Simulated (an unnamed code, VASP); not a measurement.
# BN (Qingsongite): VASP beside the unnamed code, part 2 of 2

Aim: how closely do two programs agree when they are given the same cell, functional and k mesh? The cell is taken from a series of runs on this material, whose earlier steps may have relaxed, scaled, displaced or heated it; both programs get it as it stands.

VASP 6.6.1 and the unnamed code.

So far: Starting point; VASP: G0W0 gap, HSE06.

## 3. The unnamed code: G0W0 gap, HSE06

Level of this step: the unnamed code beside VASP: G0W0 on Kohn-Sham DFT, plane waves, HSE06 (unnamed code).

The unnamed code runs on its PAW soft_1 files.

The same cell, functional and mesh now go to the unnamed code, which takes its cutoff from its data sets.

Input file input.yaml:

```yaml
crystal:
  lattice:
    - [0.0, 1.8075, 1.8075]
    - [1.8075, 0.0, 1.8075]
    - [1.8075, 1.8075, 0.0]
  atoms:
    - { symbol: B, position: [0.0, 0.0, 0.0] }
    - { symbol: "N", position: [0.25, 0.25, 0.25] }
kpoints:
  mp_grid: { grid: [8, 8, 8] }
hamiltonian:
  xc: hse06
  pseudopotentials: { kind: paw, paw: { folder: soft_1 } }
scf:
  occupations: { method: fixed }
gw:
  n_empty_bands: 35
  ecut_chi: 120
  qp_bands: [v2, c2]
  qp_kpoints: band_edges
  screening: { model: contour_deformation }
```

The run is started by

```bash
$ dft run input.yaml --threads 3 --pin off --max-ram 92160MiB --backend cuda --events-out ev --progress --plain --runs-dir out --devices 1 --max-vram 13GiB
```

Numbers of over 12 decimals in the logs are rounded to 6 here.

The program printed:

```text
GPUs: using 1 of 1 available (devices: 1).
Engine: dft, x86_64-unknown-linux-gnu
Pseudopotentials: kind: paw
Pseudopotential: B, paw, valence charge 3, recommended cutoff 420 eV (normal), soft_1/B.paw
Pseudopotential: N, paw, valence charge 5, recommended cutoff 420 eV (normal), soft_1/N.paw
Functional definition: HSE06
  parameter a = 0.25
  parameter omega = 0.11/bohr
  exchange = pbe_x - a*pbe_x_sr(omega) + a*exact_x_sr(omega)
  correlation = pbe_c
davidson cushion auto → on  (no smearing: the cushion is to keep the highest requested band from converging to the state above it; pin scf.eigensolver.cushion to override)
device memory: the entry about to start is reckoned to put 0.3 GiB on a device that reports 57.5 GiB free (of which the cap on the GPU budget leaves the run 13.0 GiB)
GPU FFT provider: cuFFT
GPU libraries: cuBLAS 13.8.2, cuFFT 12.4.0, cuSOLVER 12.3.4
Crystal: 2 atoms, lattice volume = 11.810 Å³
Basis set: ecut = 420 eV, 259 PW (Γ)
Bands: 8, of which v1, the nominal top of the filled ones, is band 4 counted from 1 (3 counted from 0)
Symmetry: 24 space group operations
Space group: F-43m (ITA 216), of the structure as read, at distance tolerance 2.3e-5 Å
k-points: 29 of 512 (time reversal used)
Non-local potential: B, projectors of the file, l = 0: 2, l = 1: 2, l = 2: 1
Non-local potential: N, projectors of the file, l = 0: 2, l = 1: 2, l = 2: 1
PAW form: soft (Blöchl's): semilocal exchange-correlation on the pseudo side does not see the compensation charge
PAW frozen core: B, regenerated for the run's functional, and the local potential with it (the file was generated under x = pbe(κ = 0.804, μ = 0.219515), c = pbe(β = 0.066725))
PAW frozen core: N, regenerated for the run's functional, and the local potential with it (the file was generated under x = pbe(κ = 0.804, μ = 0.219515), c = pbe(β = 0.066725))
PAW one-centre angular grid: B, 110 points (default); XC on 64 Gauss nodes
PAW one-centre angular grid: N, 110 points (default); XC on 64 Gauss nodes
Initial density: superposition of atomic densities (chi_scale 0.1, normalization cell, long waves kept (reshape's long-wave potential 0.00 eV rms))
Initial wavefunctions: pseudopotential atomic-orbital guess
GPU buffer pool allocated for 5832 grid points (all kernels)
GPU transforms: local potential and band sums: pruned to the plane-wave sphere, on 18×18×18
Functional: x = pbe(κ = 0.804, μ = 0.219515), c = pbe(β = 0.066725), warm-up for x = pbe(κ = 0.804, μ = 0.219515) + 0.25 (exact − pbe) at short range (hse, ω = 0.207870 Å⁻¹), c = pbe(β = 0.066725); HSE06 as pw.x's `hse` composes it (authors' and Libxc's form: `xc: wpbeh`)
SCF iter   1: F=—  HF=-542.929553 eV  |F-HF|=—  |Δ(HF+E_count)|=         —  Δρ=1.45e-1  dr2=2.02e0  ethr=1.00e-1  ⟨swp⟩=3.6  Hψ=837  notcnv=0
preconditioner: auto → none  [insulator: Δε(μ)=5.732 eV  Ē_g=20.328 eV  n_scr=0 (ndim 8)  ℏωp=30.6 eV  f_vac=0.000]
SCF iter   2: F=—  HF=-542.331589 eV  |F-HF|=—  |Δ(HF+E_count)|=   5.98e-1  Δρ=6.33e-2  dr2=2.58e-1  ethr=2.53e-2  ⟨swp⟩=2.2  Hψ=590  notcnv=0
SCF iter   3: F=—  HF=-542.281969 eV  |F-HF|=—  |Δ(HF+E_count)|=   4.96e-2  Δρ=2.29e-2  dr2=3.65e-2  ethr=3.22e-3  ⟨swp⟩=2.0  Hψ=580  notcnv=0
iter 4 solved again at ethr=5.09e-6 eV; its pass at ethr=4.56e-4 eV (dr2=4.07e-4 eV) is discarded
SCF iter   4: F=-542.279432 eV  HF=-542.279325 eV  |F-HF|=1.07e-4  |Δ(HF+E_count)|=   2.64e-3  Δρ=3.08e-3  dr2=3.94e-4  ethr=5.09e-6  ⟨swp⟩=3.0  Hψ=1243  notcnv=0
SCF 1 stopped early in 4 iterations: F = -542.279432 eV  dr2 = 3.94e-4
  greatest PAW one-centre occupation: 0.789 electrons in one spin orbital (limit 2), on the N atom at site 1 (counted from 0), in its partial waves of l = 0
device memory: the entry about to start is reckoned to put 1.1 GiB on a device that reports 57.0 GiB free (of which the cap on the GPU budget leaves the run 13.0 GiB)
GPU FFT provider: cuFFT
GPU libraries: cuBLAS 13.8.2, cuFFT 12.4.0, cuSOLVER 12.3.4
Initial density: handed on by an earlier stage of this run
Initial wavefunctions: those handed on with the density
GPU buffer pool allocated for 5832 grid points (all kernels)
GPU transforms: local potential and band sums: pruned to the plane-wave sphere, on 18×18×18
Functional: x = pbe(κ = 0.804, μ = 0.219515) + 0.25 (exact − pbe) at short range (hse, ω = 0.207870 Å⁻¹), c = pbe(β = 0.066725); HSE06 as pw.x's `hse` composes it (authors' and Libxc's form: `xc: wpbeh`)
[...]
GPU buffer pool allocated for 5832 grid points (all kernels)
GPU transforms: local potential and band sums: pruned to the plane-wave sphere, on 18×18×18
Exchange kernel: α = 0.2500, screened, ω = 0.2079 Å⁻¹, Wigner–Seitz truncation, v(0) = 1044.6536 eV·Å³, q-mesh 8×8×8, nearest image of the exchange supercell L = 20.45 Å, pair-density grid 12×12×12, without the augmentation charges, whose exchange is taken in its separable form by FFT convolution over the k-point mesh (sized by the pseudopotential files, 15×15×15 at the most), smooth part of the exact exchange by density-matrix convolution in up to 1.15 GiB of GPU memory as planned if the GPU has room (build and FFT work areas not counted)
Frozen-core exchange: fock
SCF iter   1: F=—  HF=-542.455996 eV  |F-HF|=—  |Δ(HF+E_count)|=         —  Δρ=6.51e-5  dr2=2.60e-7  ethr=4.52e-7  ⟨swp⟩=2.4  Hψ=595  notcnv=0
[...]
Exchange-term sweep: 24 of 29 (spin, k) points
Exchange-term sweep: 25 of 29 (spin, k) points
Exchange-term sweep: 27 of 29 (spin, k) points
Exchange-term sweep: 28 of 29 (spin, k) points
Exchange-term sweep: 29 of 29 (spin, k) points
G₀W₀ screening: q 1/29
[... further progress lines ...]
hybrid SCF converged: 2 outer / 6 inner (+4 warm-up), last move |dexx| = 9.11e-8 eV, tail = 2.72e-8 eV
Stability not checked: this state was not tested for a lower state beside it, because the functional holds exact exchange (a hybrid, or Hartree-Fock), whose exchange loop this test does not read (fock_operator; see scf.lower_state_search)
Free energy (F): -542.455996 eV
Frozen-core exchange: fock
Harris-Foulkes:  -542.455996 eV  (|F-HF|=4.03e-9)
Internal energy: -542.455996 eV  (E = F + TS)
E sigma→0 (E₀):  -542.455996 eV
Fermi energy:    10.306477 eV
--- Per-component energies (eV) ---
  E_band       = 13.703837
  E_kinetic    = 183.588546
  E_local      = -157.929658  (includes V_loc(G=0)·N_el)
  E_nonlocal   = 41.288986
  E_hartree    = 49.000672
  E_xc         = -75.491440
  E_vxc        = -92.443137  (∫ρ·V_xc dr)
  E_exx        = -19.555994  (= α·E_x^exact, valence–valence)
  E_paw        = -204.938723  (= ΣΔE_a)
  E_vpaw       = -19.691394  (= ΣTr[D̂ρ^β])
  E_aug_tail   = 0.000966  (compensation charges beyond the density's cutoff)
  E_ewald      = -358.384650
  E_core_change = -0.034703  (= ΣΔE_core)
  E_smearing   = -0.000000  (= −TS)
  E_closure    = 0.000000  (closes the sum)
  Σ components = -542.455996   (vs F -542.455996, Δ=-1.14e-13)
--- Band table (eV; the first three rows and the last of 29) ---
  k-point 0: bands = ["-11.7913", "10.3065", "10.3065", "10.3065", "20.8697", "20.8697"]
  k-point 1: bands = ["-11.3828", "8.2849", "9.9018", "9.9018", "21.2060", "21.4826"]
  k-point 2: bands = ["-10.1979", "4.3521", "9.0933", "9.0933", "21.6497", "22.4929"]
  k-point 28: bands = ["-5.4665", "1.9725", "2.7753", "3.3316", "21.5446", "25.6683"]
  guard bands above this table: 2 of the run's 8 bands. The solve was not asked for them (output.publish_guard_bands: true or output.eigenvalues: true publishes all)
--- G₀W₀: contour deformation, 5 samples at zero and on the imaginary axis and 2 off it, 512 q-points, 35 empty bands' worth ---
  eigenvalues of the whole cell's RPA ε∞ on this k-mesh (on a slab, of 1 + 4πα/V) = 3.9276, 3.9276, 3.9276; static W/v taken at q = 0 is 0.254608
  bands read: the sum over 39 bands ends inside a degenerate multiplet in 1 slot, whose members it reads at an even weight; the widest, k=0: bands 39 to 40 (counted from 1) at 1/2 each
  gw.qp_kpoints: band_edges: 11 of 29 stored k-points solved, in 1 pass; an edge of the gap read off the rows below is read off those points alone
    valence top: of the k-points left out ik 10 came nearest to being solved in a further pass, in band 4 (counted from 1, as in the quasiparticle table): it holds the edge there only if its correction is more favourable than any solved in that band by at least 1.287 eV; those differ by 0.209 eV
    conduction bottom: of the k-points left out ik 18 came nearest to being solved in a further pass, in band 5 (counted from 1, as in the quasiparticle table): it holds the edge there only if its correction is more favourable than any solved in that band by at least 1.199 eV; those differ by 0.327 eV
    ik  band        ε_KS         Σx   Σc(E_QP)       V_xc       Z   E_QP_lin       E_QP  E_QP is
     0     3     10.3065   -22.8757     2.7422   -20.0514  0.8465    10.2244    10.2244  root
     0     4     10.3065   -22.8757     2.7422   -20.0514  0.8465    10.2244    10.2244  root
     0     5     20.8697    -7.8443    -4.9973   -13.6741  0.8569    21.7047    21.7022  root
     0     6     20.8697    -7.8443    -4.9973   -13.6741  0.8569    21.7047    21.7022  root
     1     3      9.9018   -22.7281     2.7899   -19.8339  0.8458     9.7975     9.7975  root
     1     4      9.9018   -22.7281     2.7899   -19.8339  0.8458     9.7975     9.7975  root
     1     5     21.2060    -8.6343    -5.0231   -14.4339  0.8544    21.9848    21.9824  root
     1     6     21.4826    -7.9308    -5.1078   -13.8895  0.8542    22.3362    22.3334  root
     2     3      9.0933   -22.5909     2.9248   -19.5229  0.8440     8.9501     8.9501  root
     2     4      9.0933   -22.5909     2.9248   -19.5229  0.8440     8.9501     8.9501  root
     2     5     21.6497    -9.3039    -5.0815   -15.1098  0.8523    22.3762    22.3741  root
     2     6     22.4929    -7.8665    -5.2920   -14.0183  0.8505    23.3559    23.3527  root
     3     3      8.4410   -22.5863     3.0578   -19.3588  0.8422     8.2713     8.2714  root
     3     4      8.4410   -22.5863     3.0578   -19.3588  0.8422     8.2713     8.2714  root
     3     5     22.0085    -9.7430    -5.1129   -15.5495  0.8511    22.7040    22.7020  root
     3     6     22.8460    -7.6074    -5.3040   -13.7416  0.8514    23.6791    23.6762  root
     4     3      8.2029   -22.6023     3.1099   -19.3140  0.8415     8.0244     8.0245  root
     4     4      8.2029   -22.6023     3.1099   -19.3140  0.8415     8.0244     8.0245  root
     4     5     22.1421    -9.9070    -5.1211   -15.7111  0.8509    22.8271    22.8252  root
     4     6     22.8302    -7.4886    -5.2696   -13.5707  0.8527    23.6455    23.6427  root
     5     3      9.1226   -22.4156     2.8747   -19.3944  0.8445     8.9760     8.9761  root
     5     4      9.1226   -22.4156     2.8747   -19.3944  0.8445     8.9760     8.9761  root
     5     5     20.1107    -7.9809    -4.8812   -13.6107  0.8590    20.8613    20.8593  root
     5     6     22.5089    -8.2291    -5.2504   -14.3688  0.8498    23.4016    23.3982  root
[...]
20     3      4.9964   -22.2654     3.6551   -18.3189  0.8313     4.7046     4.7050  root
    20     4      4.9964   -22.2654     3.6551   -18.3189  0.8313     4.7046     4.7050  root
    20     5     16.0899    -7.8282    -4.2895   -12.6381  0.8696    16.6112    16.6104  root
    20     6     21.0472    -7.7677    -4.7560   -13.0820  0.8656    21.6065    21.6054  root
    23     3      5.0543   -22.6430     3.7194   -18.6077  0.8302     4.7378     4.7383  root
    23     4      6.5875   -22.1142     3.3139   -18.5479  0.8376     6.3349     6.3352  root
    23     5     21.5396    -7.7469    -4.9594   -13.4111  0.8565    22.2464    22.2444  root
    23     6     23.2925    -8.3332    -5.4037   -14.4695  0.8481    24.0275    24.0251  root
```

It took 28 s on 1 × NVIDIA H100 80GB HBM3 (shared by up to 6 runs) with 3 threads of AMD EPYC 7R13 (Zen 3), shared host; peak memory 1.2 GiB.

## 4. Comparison

Known differences besides the potentials themselves: exact exchange at q = 0 is treated differently, which shows on coarse meshes; VASP keeps PBE cores, the unnamed code makes them for the functional; fixed occupations in the unnamed code, narrow Gaussian smearing in VASP; the cutoff is 420 eV in the unnamed code and 450 eV in VASP; the unnamed code integrates over frequency by contour deformation, VASP on a grid of NOMEGA points; the unnamed code's G0W0 levels solve the quasiparticle equation, VASP's are linearised. Total energies have different zeros and are not compared.

Both answers:

```csv
quantity,unnamed code,VASP,difference
G0W0 gap on the mesh (eV),6.39,6.33,+0.05
Kohn-Sham gap under it (eV),5.78,5.80,-0.02
```

## 5. Results

* difference in G0W0 gap on the mesh (G0W0 gap, HSE06): 0.054 eV

The difference in G0W0 gap on the mesh is 0.054 eV (G0W0 gap, HSE06). How closely two codes agree says nothing of how well the functional describes the real material.

[Lines on the potential files, build, host, timing and source positions are cut from VASP's logs without a mark.]

[Logs are printed without paths, hosts, clocks, repeated set-up lines and the standing remarks that a program may print on its own settings, such as how far it seeks lower states.]

[Hosts, paths, dates, database ids (printed as entryN), source tags and the programs' standing remarks are cut or masked in the printed files.]

[VASP runs that did not converge can be left out without a line of their own.]
